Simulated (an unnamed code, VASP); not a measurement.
# Cross-check of Ga4SbP3 (GaP0.67Sb0.33, zinc blende) between VASP and the unnamed code, part 2 of 2

Wanted: the spread between two codes on one cell, functional and k mesh. The cell is invented: As first built, before any earlier steps moved the atoms or strained the cell (in the runner's words): 1x1x1 conventional cells of the GaP type (8 atoms: 3 P, 4 Ga, 1 Sb); P/Sb share their sites, the best of 600 random draws by like-pair counts in two shells; start lattice by linear mixing of the end members' cells; atoms moved at random by 0.02 A. It may not be a known or stable phase. The cell is taken from a series of runs on this material, whose earlier steps may have relaxed, scaled, displaced or heated it; both programs get it as it stands.

VASP 6.6.1 and the unnamed code.

So far. Step 2 (VASP: single point, HSE06): The k-mesh is coarse for exact exchange; levels may shift by about 0.1 eV on a finer one.

### 3. The unnamed code: single point, HSE06

Level of this step: the unnamed code beside VASP: Kohn-Sham DFT, plane waves, HSE06 (unnamed code).

The unnamed code runs on its default PAW (the set named soft_2) files.

The same cell, functional, mesh and smearing now go to the unnamed code, which takes its cutoff from its data sets.

File input.yaml:

```yaml
crystal:
  lattice:
    - [5.68276, 1.0e-05, -2.0e-05]
    - [1.0e-05, 5.6828, 0.0]
    - [-2.0e-05, 0.0, 5.68361]
  atoms:
    - { symbol: P, position: [0.24877, 0.75061, 0.25042] }
    - { symbol: P, position: [0.74876, 0.25061, 0.25044] }
    - { symbol: P, position: [0.74878, 0.75062, 0.75043] }
    - { symbol: Ga, position: [0.98653, 0.98839, 0.01268] }
    - { symbol: Ga, position: [0.98652, 0.51286, 0.48818] }
    - { symbol: Ga, position: [0.511, 0.98836, 0.48819] }
    - { symbol: Ga, position: [0.51103, 0.51286, 0.01266] }
    - { symbol: Sb, position: [0.24877, 0.25062, 0.75043] }
kpoints:
  mp_grid: { grid: [2, 2, 2] }
hamiltonian:
  xc: hse06
scf:
  occupations: { method: fermi_dirac, width: 0.01 }
output:
  forces: true
  eigenvalues: true
```

Started as:

```console
$ dft run input.yaml --threads 8 --pin off --max-ram 15360MiB --backend cpu --events-out ev --progress --plain --runs-dir out
```

Numbers of over 12 decimals in the logs are rounded to 6 here.

What it wrote:

```text
Warning: at least one further symmetry operation maps every atom of the structure, as the run holds it, onto an atom to within 3.40e-5 (fractional), and is not used: no operation is sought that the atoms, as the run holds them, miss by more than 2.00e-5, twice crystal.symmetry.tolerance (1.0e-5). The run uses 1 unitary operations. The run imposes no operation that its atoms and lattice do not hold. Figures that only  [...]
exact exchange: scf.exx.singularity resolves to wigner_seitz, which cuts the screened interaction at the faces of the exchange supercell's Wigner-Seitz cell, so that each pair interacts once, at the shortest of its separations (the periodic images that this leaves out come, for a point-like exchange hole, to about 0.002 eV on a filled level). The cut falls within the interaction's reach, and what an exchange supercel [...]
Engine: dft, x86_64-unknown-linux-gnu
Pseudopotentials: kind: paw
Pseudopotential: P, paw, valence charge 5, recommended cutoff 420 eV (normal), P.paw
Pseudopotential: Ga, paw, valence charge 13, recommended cutoff 420 eV (normal), Ga.paw
Pseudopotential: Sb, paw, valence charge 15, recommended cutoff 420 eV (normal), Sb.paw
Functional definition: HSE06
  parameter a = 0.25
  parameter omega = 0.11/bohr
  exchange = pbe_x - a*pbe_x_sr(omega) + a*exact_x_sr(omega)
  correlation = pbe_c
Crystal: 8 atoms, lattice volume = 183.546 Å³
Basis set: ecut = 420 eV, 3695 PW (Γ), exchange–correlation on 80×80×80 points (8 copies of the dense FFT grid, shifted against one another)
Bands: 50, of which v1, the nominal top of the filled ones, is band 41 counted from 1 (40 counted from 0)
Symmetry: 1 space group operations
Space group: P1 (ITA 1), of the structure as read, at distance tolerance 5.7e-5 Å
k-points: 8
Non-local potential: P, projectors of the file, l = 0: 2, l = 1: 2, l = 2: 2
Non-local potential: Ga, projectors of the file, l = 0: 2, l = 1: 2, l = 2: 3, l = 3: 1
Non-local potential: Sb, projectors of the file, l = 0: 2, l = 1: 2, l = 2: 2, l = 3: 2
PAW form: soft (Blöchl's): semilocal exchange-correlation on the pseudo side does not see the compensation charge
PAW frozen core: P, regenerated for the run's functional, and the local potential with it (the file was generated under x = pbe(κ = 0.804, μ = 0.219515), c = pbe(β = 0.066725))
PAW frozen core: Ga, regenerated for the run's functional, and the local potential with it (the file was generated under x = pbe(κ = 0.804, μ = 0.219515), c = pbe(β = 0.066725))
PAW frozen core: Sb, regenerated for the run's functional, and the local potential with it (the file was generated under x = pbe(κ = 0.804, μ = 0.219515), c = pbe(β = 0.066725))
PAW one-centre angular grid: P, 110 points (default); XC on 64 Gauss nodes
PAW one-centre angular grid: Ga, 590 points (default); XC on 64 Gauss nodes
PAW one-centre angular grid: Sb, 590 points (default); XC on 64 Gauss nodes
Initial density: superposition of atomic densities (neutral atoms: chi_scale 0, normalization atom), corrected by the library's trained network
Initial wavefunctions: pseudopotential atomic-orbital guess
Functional: x = pbe(κ = 0.804, μ = 0.219515), c = pbe(β = 0.066725), warm-up for x = pbe(κ = 0.804, μ = 0.219515) + 0.25 (exact − pbe) at short range (hse, ω = 0.207870 Å⁻¹), c = pbe(β = 0.066725); HSE06 as pw.x's `hse` composes it (authors' and Libxc's form: `xc: wpbeh`)
[...]
preconditioner: auto → none  [insulator: Δε(μ)=0.370 eV  Ē_g=13.846 eV  σ=0.010 eV  W_gap=1.00  n_scr=32 (ndim 8)  ℏωp=23.3 eV  f_vac=0.029  D(μ)=0.00/eV (n_scr^D=0)]
SCF iter   2: F=—  HF=-23885.336237 eV  |F-HF|=—  |Δ(HF+E_count)|=   1.02e-3  Δρ=8.17e-4  dr2=9.73e-4  ethr=9.94e-6  ⟨swp⟩=7.2  Hψ=1383  notcnv=0  defer=15
SCF iter   3: F=—  HF=-23885.336390 eV  |F-HF|=—  |Δ(HF+E_count)|=   1.54e-4  Δρ=3.90e-4  dr2=2.17e-4  ethr=1.19e-6  ⟨swp⟩=5.6  Hψ=1081  notcnv=0  defer=4
iter 4 solved again at ethr=2.51e-8 eV; its pass at ethr=2.65e-7 eV (dr2=2.05e-5 eV) is discarded
SCF iter   4: F=—  HF=-23885.336476 eV  |F-HF|=—  |Δ(HF+E_count)|=   8.59e-5  Δρ=1.07e-4  dr2=2.09e-5  ethr=2.51e-8  ⟨swp⟩=2.8  Hψ=1661  notcnv=0  defer=2
SCF iter   5: F=-23885.336485 eV  HF=-23885.336485 eV  |F-HF|=4.95e-7  |Δ(HF+E_count)|=   8.35e-6  Δρ=1.95e-5  dr2=4.69e-7  ethr=2.51e-8  ⟨swp⟩=3.6  Hψ=861  notcnv=0  defer=2
SCF 1 stopped early in 5 iterations: F = -23885.336485 eV  dr2 = 4.69e-7
  greatest PAW one-centre occupation: 0.995 electrons in one spin orbital (limit 2), on the Sb atom at site 7 (counted from 0), in its partial waves of l = 2
Initial density: handed on by an earlier stage of this run
Initial wavefunctions: those handed on with the density
Functional: x = pbe(κ = 0.804, μ = 0.219515) + 0.25 (exact − pbe) at short range (hse, ω = 0.207870 Å⁻¹), c = pbe(β = 0.066725); HSE06 as pw.x's `hse` composes it (authors' and Libxc's form: `xc: wpbeh`)
Exchange kernel: α = 0.2500, screened, ω = 0.2079 Å⁻¹, Wigner–Seitz truncation, v(0) = 960.7031 eV·Å³, q-mesh 2×2×2, nearest image of the exchange supercell L = 11.37 Å, pair-density grid 25×25×25, without the augmentation charges, whose exchange is taken in its separable form by FFT convolution over the k-point mesh (sized by the pseudopotential files, 40×40×40 at the most), smooth part of the exact exchange by density-matrix convolution
Frozen-core exchange: fock
SCF iter   1: F=—  HF=-23893.404351 eV  |F-HF|=—  |Δ(HF+E_count)|=         —  Δρ=1.23e-2  dr2=1.11e-1  ethr=5.72e-9  ⟨swp⟩=14.1  Hψ=2878  notcnv=0
preconditioner: auto → none  [insulator: Δε(μ)=1.047 eV  Ē_g=16.535 eV  σ=0.010 eV  W_gap=1.00  n_scr=32 (ndim 8)  ℏωp=23.3 eV  f_vac=0.032  D(μ)=0.00/eV (n_scr^D=0)]
SCF iter   2: F=—  HF=-23893.349311 eV  |F-HF|=—  |Δ(HF+E_count)|=   5.50e-2  Δρ=2.54e-3  dr2=1.08e-2  ethr=5.72e-9  ⟨swp⟩=6.0  Hψ=2096  notcnv=0
SCF iter   3: F=—  HF=-23893.379905 eV  |F-HF|=—  |Δ(HF+E_count)|=   3.06e-2  Δρ=3.09e-3  dr2=6.38e-3  ethr=5.72e-9  ⟨swp⟩=6.0  Hψ=1977  notcnv=0
SCF iter   4: F=—  HF=-23893.379226 eV  |F-HF|=—  |Δ(HF+E_count)|=   6.79e-4  Δρ=1.09e-3  dr2=1.13e-3  ethr=5.72e-9  ⟨swp⟩=5.1  Hψ=1553  notcnv=0
SCF iter   5: F=—  HF=-23893.379257 eV  |F-HF|=—  |Δ(HF+E_count)|=   3.05e-5  Δρ=1.38e-4  dr2=9.35e-5  ethr=5.72e-9  ⟨swp⟩=4.2  Hψ=1425  notcnv=0
SCF iter   6: F=—  HF=-23893.380139 eV  |F-HF|=—  |Δ(HF+E_count)|=   8.82e-4  Δρ=2.21e-4  dr2=4.29e-5  ethr=5.72e-9  ⟨swp⟩=5.0  Hψ=1560  notcnv=0
SCF iter   7: F=-23893.380107 eV  HF=-23893.380107 eV  |F-HF|=4.52e-7  |Δ(HF+E_count)|=   3.19e-5  Δρ=1.60e-5  dr2=9.71e-7  ethr=5.72e-9  ⟨swp⟩=4.0  Hψ=1297  notcnv=0
SCF 2 stopped early in 7 iterations: F = -23893.380107 eV  dr2 = 9.71e-7
  Residual-converged pass: ⟨swp⟩=3.1  Hψ=881  notcnv=0  max |occ|·‖R‖ = 6.5e-6 eV (tolerance 6.7e-6 eV)  dr2=9.74e-7  dr2_onsite=3.01e-8  max |Δocc| = 0.0e0
  greatest PAW one-centre occupation: 0.996 electrons in one spin orbital (limit 2), on the Sb atom at site 7 (counted from 0), in its partial waves of l = 2
hybrid outer 1: dexx = +3.651e-2 eV, tail = 1.21e-4 eV
Exchange kernel: α = 0.2500, screened, ω = 0.2079 Å⁻¹, Wigner–Seitz truncation, v(0) = 960.7031 eV·Å³, q-mesh 2×2×2, nearest image of the exchange supercell L = 11.37 Å, pair-density grid 25×25×25, without the augmentation charges, whose exchange is taken in its separable form by FFT convolution over the k-point mesh (sized by the pseudopotential files, 40×40×40 at the most), smooth part of the exact exchange by density-matrix convolution
Frozen-core exchange: fock
SCF iter   1: F=—  HF=-23893.379313 eV  |F-HF|=—  |Δ(HF+E_count)|=         —  Δρ=5.78e-5  dr2=1.17e-5  ethr=7.40e-7  ⟨swp⟩=5.2  Hψ=973  notcnv=0
preconditioner: auto → none  [insulator: Δε(μ)=1.070 eV  Ē_g=16.353 eV  σ=0.010 eV  W_gap=1.00  n_scr=32 (ndim 8)  ℏωp=23.3 eV  f_vac=0.032  D(μ)=0.00/eV (n_scr^D=0)]
SCF iter   2: F=—  HF=-23893.379310 eV  |F-HF|=—  |Δ(HF+E_count)|=   2.37e-6  Δρ=1.63e-5  dr2=9.60e-7  ethr=1.32e-8  ⟨swp⟩=3.6  Hψ=968  notcnv=0
SCF iter   3: F=—  HF=-23893.379314 eV  |F-HF|=—  |Δ(HF+E_count)|=   4.06e-6  Δρ=1.16e-5  dr2=3.69e-7  ethr=4.62e-10  ⟨swp⟩=5.1  Hψ=1302  notcnv=0  defer=4
SCF iter   4: F=—  HF=-23893.379314 eV  |F-HF|=—  |Δ(HF+E_count)|=   7.85e-8  Δρ=3.82e-6  dr2=5.26e-8  ethr=4.16e-10  ⟨swp⟩=3.1  Hψ=862  notcnv=0
SCF iter   5: F=—  HF=-23893.379315 eV  |F-HF|=—  |Δ(HF+E_count)|=   9.21e-8  Δρ=1.59e-6  dr2=7.87e-9  ethr=4.71e-11  ⟨swp⟩=5.1  Hψ=1174  notcnv=0  defer=2
SCF iter   6: F=—  HF=-23893.379315 eV  |F-HF|=—  |Δ(HF+E_count)|=   2.92e-9  Δρ=3.96e-7  dr2=2.12e-9  ethr=7.19e-12  ⟨swp⟩=3.2  Hψ=1039  notcnv=0
SCF iter   7: F=-23893.379315 eV  HF=-23893.379315 eV  |F-HF|=1.16e-9  |Δ(HF+E_count)|=   1.06e-8  Δρ=8.11e-7  dr2=1.61e-9  ethr=1.00e-12  ⟨swp⟩=4.9  Hψ=1284  notcnv=0
SCF 3 converged in 7 iterations: F = -23893.379315 eV  dr2 = 1.61e-9
  Residual-converged pass: ⟨swp⟩=2.0  Hψ=552  notcnv=0  max |occ|·‖R‖ = 8.4e-7 eV (tolerance 8.9e-7 eV)  dr2=1.61e-9  dr2_onsite=1.14e-10  max |Δocc| = 0.0e0
hybrid outer 2: dexx = +4.581e-6 eV, tail = 6.90e-8 eV, Δε = 2.60e-3 eV (about 6.92e-5 eV left of the loop's levels), ΔF = 4.64e-3 eV/Å (tail 7.44e-4)
hybrid SCF converged: 2 outer / 14 inner (+5 warm-up), last move |dexx| = 4.58e-6 eV, tail = 6.90e-8 eV
Stability not checked: this state was not tested for a lower state beside it, because the functional holds exact exchange (a hybrid, or Hartree-Fock), whose exchange loop this test does not read (fock_operator; see scf.lower_state_search)
Free energy (F): -23893.379314 eV
Frozen-core exchange: fock
Harris-Foulkes:  -23893.379314 eV  (|F-HF|=1.16e-9)
Internal energy: -23893.379314 eV  (E = F + TS)
E sigma→0 (E₀):  -23893.379314 eV
Fermi energy:    7.187006 eV
--- Per-component energies (eV) ---
  E_band       = -628.777972
  E_kinetic    = 875.019448
  E_local      = -10708.098560  (includes V_loc(G=0)·N_el)
  E_nonlocal   = 2169.707117
  E_hartree    = 4957.917358
  E_xc         = -481.232448
  E_vxc        = -408.587561  (∫ρ·V_xc dr)
  E_exx        = -257.190971  (= α·E_x^exact, valence–valence)
  E_paw        = -14117.902465  (= ΣΔE_a)
  E_vpaw       = -1958.270307  (= ΣTr[D̂ρ^β])
  E_aug_tail   = -0.000430  (compensation charges beyond the density's cutoff)
  E_ewald      = -6331.845701
  E_core_change = 0.247338  (= ΣΔE_core)
  E_smearing   = -0.000000  (= −TS)
  E_closure    = 0.000000  (closes the sum)
  Σ components = -23893.379314   (vs F -23893.379314, Δ=3.64e-12)
--- Forces (eV/Å), atoms counted from 1 ---
  atom   1  P      0.00000194    -0.00006497     0.00003111
  atom   2  P      0.00005719     0.00011665    -0.00024089
  atom   3  P     -0.00004559     0.00021061    -0.00002758
  atom   4  Ga     0.05085822     0.05055788    -0.05097647
  atom   5  Ga     0.05132089    -0.05094014     0.05100221
  atom   6  Ga    -0.05078293     0.05104736     0.05090727
  atom   7  Ga    -0.05124473    -0.05089908    -0.05061925
  atom   8  Sb    -0.00000771     0.00010372    -0.00021536
  max |Σ_I F_I| component: 1.57e-4 eV/Å
--- Band table (eV; the first three rows and the last of 8) ---
  k-point 0: bands = [... 37 lower, 3.8319, 6.6456, 6.6464, 6.6465, 7.7169, 8.7968, 8.7969, 8.7982, ... 5 higher]
  k-point 1: bands = [... 37 lower, 4.4548, 4.4549, 5.2380, 5.2381, 9.0051, 9.2919, 10.2362, 10.9892, ... 5 higher]
  k-point 2: bands = [... 37 lower, 4.4542, 4.4543, 5.2372, 5.2373, 9.0039, 9.2909, 10.2363, 10.9892, ... 5 higher]
  k-point 7: bands = [... 37 lower, 5.1065, 6.0152, 6.0161, 6.0162, 8.2644, 8.2647, 8.2648, 9.2943, ... 5 higher]
```

The job ended after 18 s (8 threads of Intel Xeon at 2.70GHz, shared host; peak memory 2 GiB).

### 4. Comparison

Known differences besides the potentials themselves: exact exchange at q = 0 is treated differently, which shows on coarse meshes; VASP keeps PBE cores, the unnamed code makes them for the functional; the data sets hold 82 valence electrons in the unnamed code (on its default PAW (the set named soft_2) files) and 72 in VASP; the cutoff is 420 eV in the unnamed code and 400 eV in VASP; VASP takes a coarser grid for exact exchange (PRECFOCK = Fast). Total energies have different zeros and are not compared.

Compared:

| quantity | unnamed code | VASP | difference |
| --- | --- | --- | --- |
| gap on the k mesh (eV) | 1.070 | 1.082 | -0.011 |

Forces (eV/Å; atoms numbered as in POSCAR):

| atom | unnamed code x, y, z | VASP x, y, z |
| --- | --- | --- |
| P1 | 0.000, 0.000, 0.000 | 0.000, 0.000, 0.000 |
| P2 | 0.000, 0.000, 0.000 | 0.000, 0.000, 0.000 |
| P3 | 0.000, 0.000, 0.000 | 0.000, 0.000, 0.000 |
| Ga4 | 0.051, 0.051, -0.051 | 0.075, 0.074, -0.075 |
| Ga5 | 0.051, -0.051, 0.051 | 0.075, -0.075, 0.075 |
| Ga6 | -0.051, 0.051, 0.051 | -0.075, 0.075, 0.075 |
| Ga7 | -0.051, -0.051, -0.051 | -0.075, -0.075, -0.075 |
| Sb8 | 0.000, 0.000, 0.000 | 0.000, 0.000, 0.000 |

The forces differ by 17 meV/Å r.m.s., which is 32.0 % of the r.m.s. force of 0.053 eV/Å (both taken over all components). A gap on the mesh is an upper bound, since the band edges may lie between its points.

### 5. Results

| Quantity | Value |
| --- | --- |
| r.m.s. force difference (single point, HSE06) | 17 meV/Å |

The r.m.s. force difference is 17 meV/Å (single point, HSE06), beyond the 12 meV/Å picked in this series as the mark of a large difference. The data sets hold unlike numbers of valence electrons (82 in the unnamed code and 72 in VASP), so part of the differences may come from the potentials. What causes the difference of the single point, HSE06 pair stays open here. How closely two codes agree says nothing of how well the functional describes the real material.

[Lines on the potential files, build, host, timing and source positions are cut from VASP's logs without a mark.]

[Logs are printed without paths, hosts, clocks, repeated set-up lines and the standing remarks that a program may print on its own settings, such as how far it seeks lower states.]

[Hosts, paths, dates, database ids (printed as entryN), source tags and the programs' standing remarks are cut or masked in the printed files.]

[VASP runs that did not converge can be left out without a line of their own.]
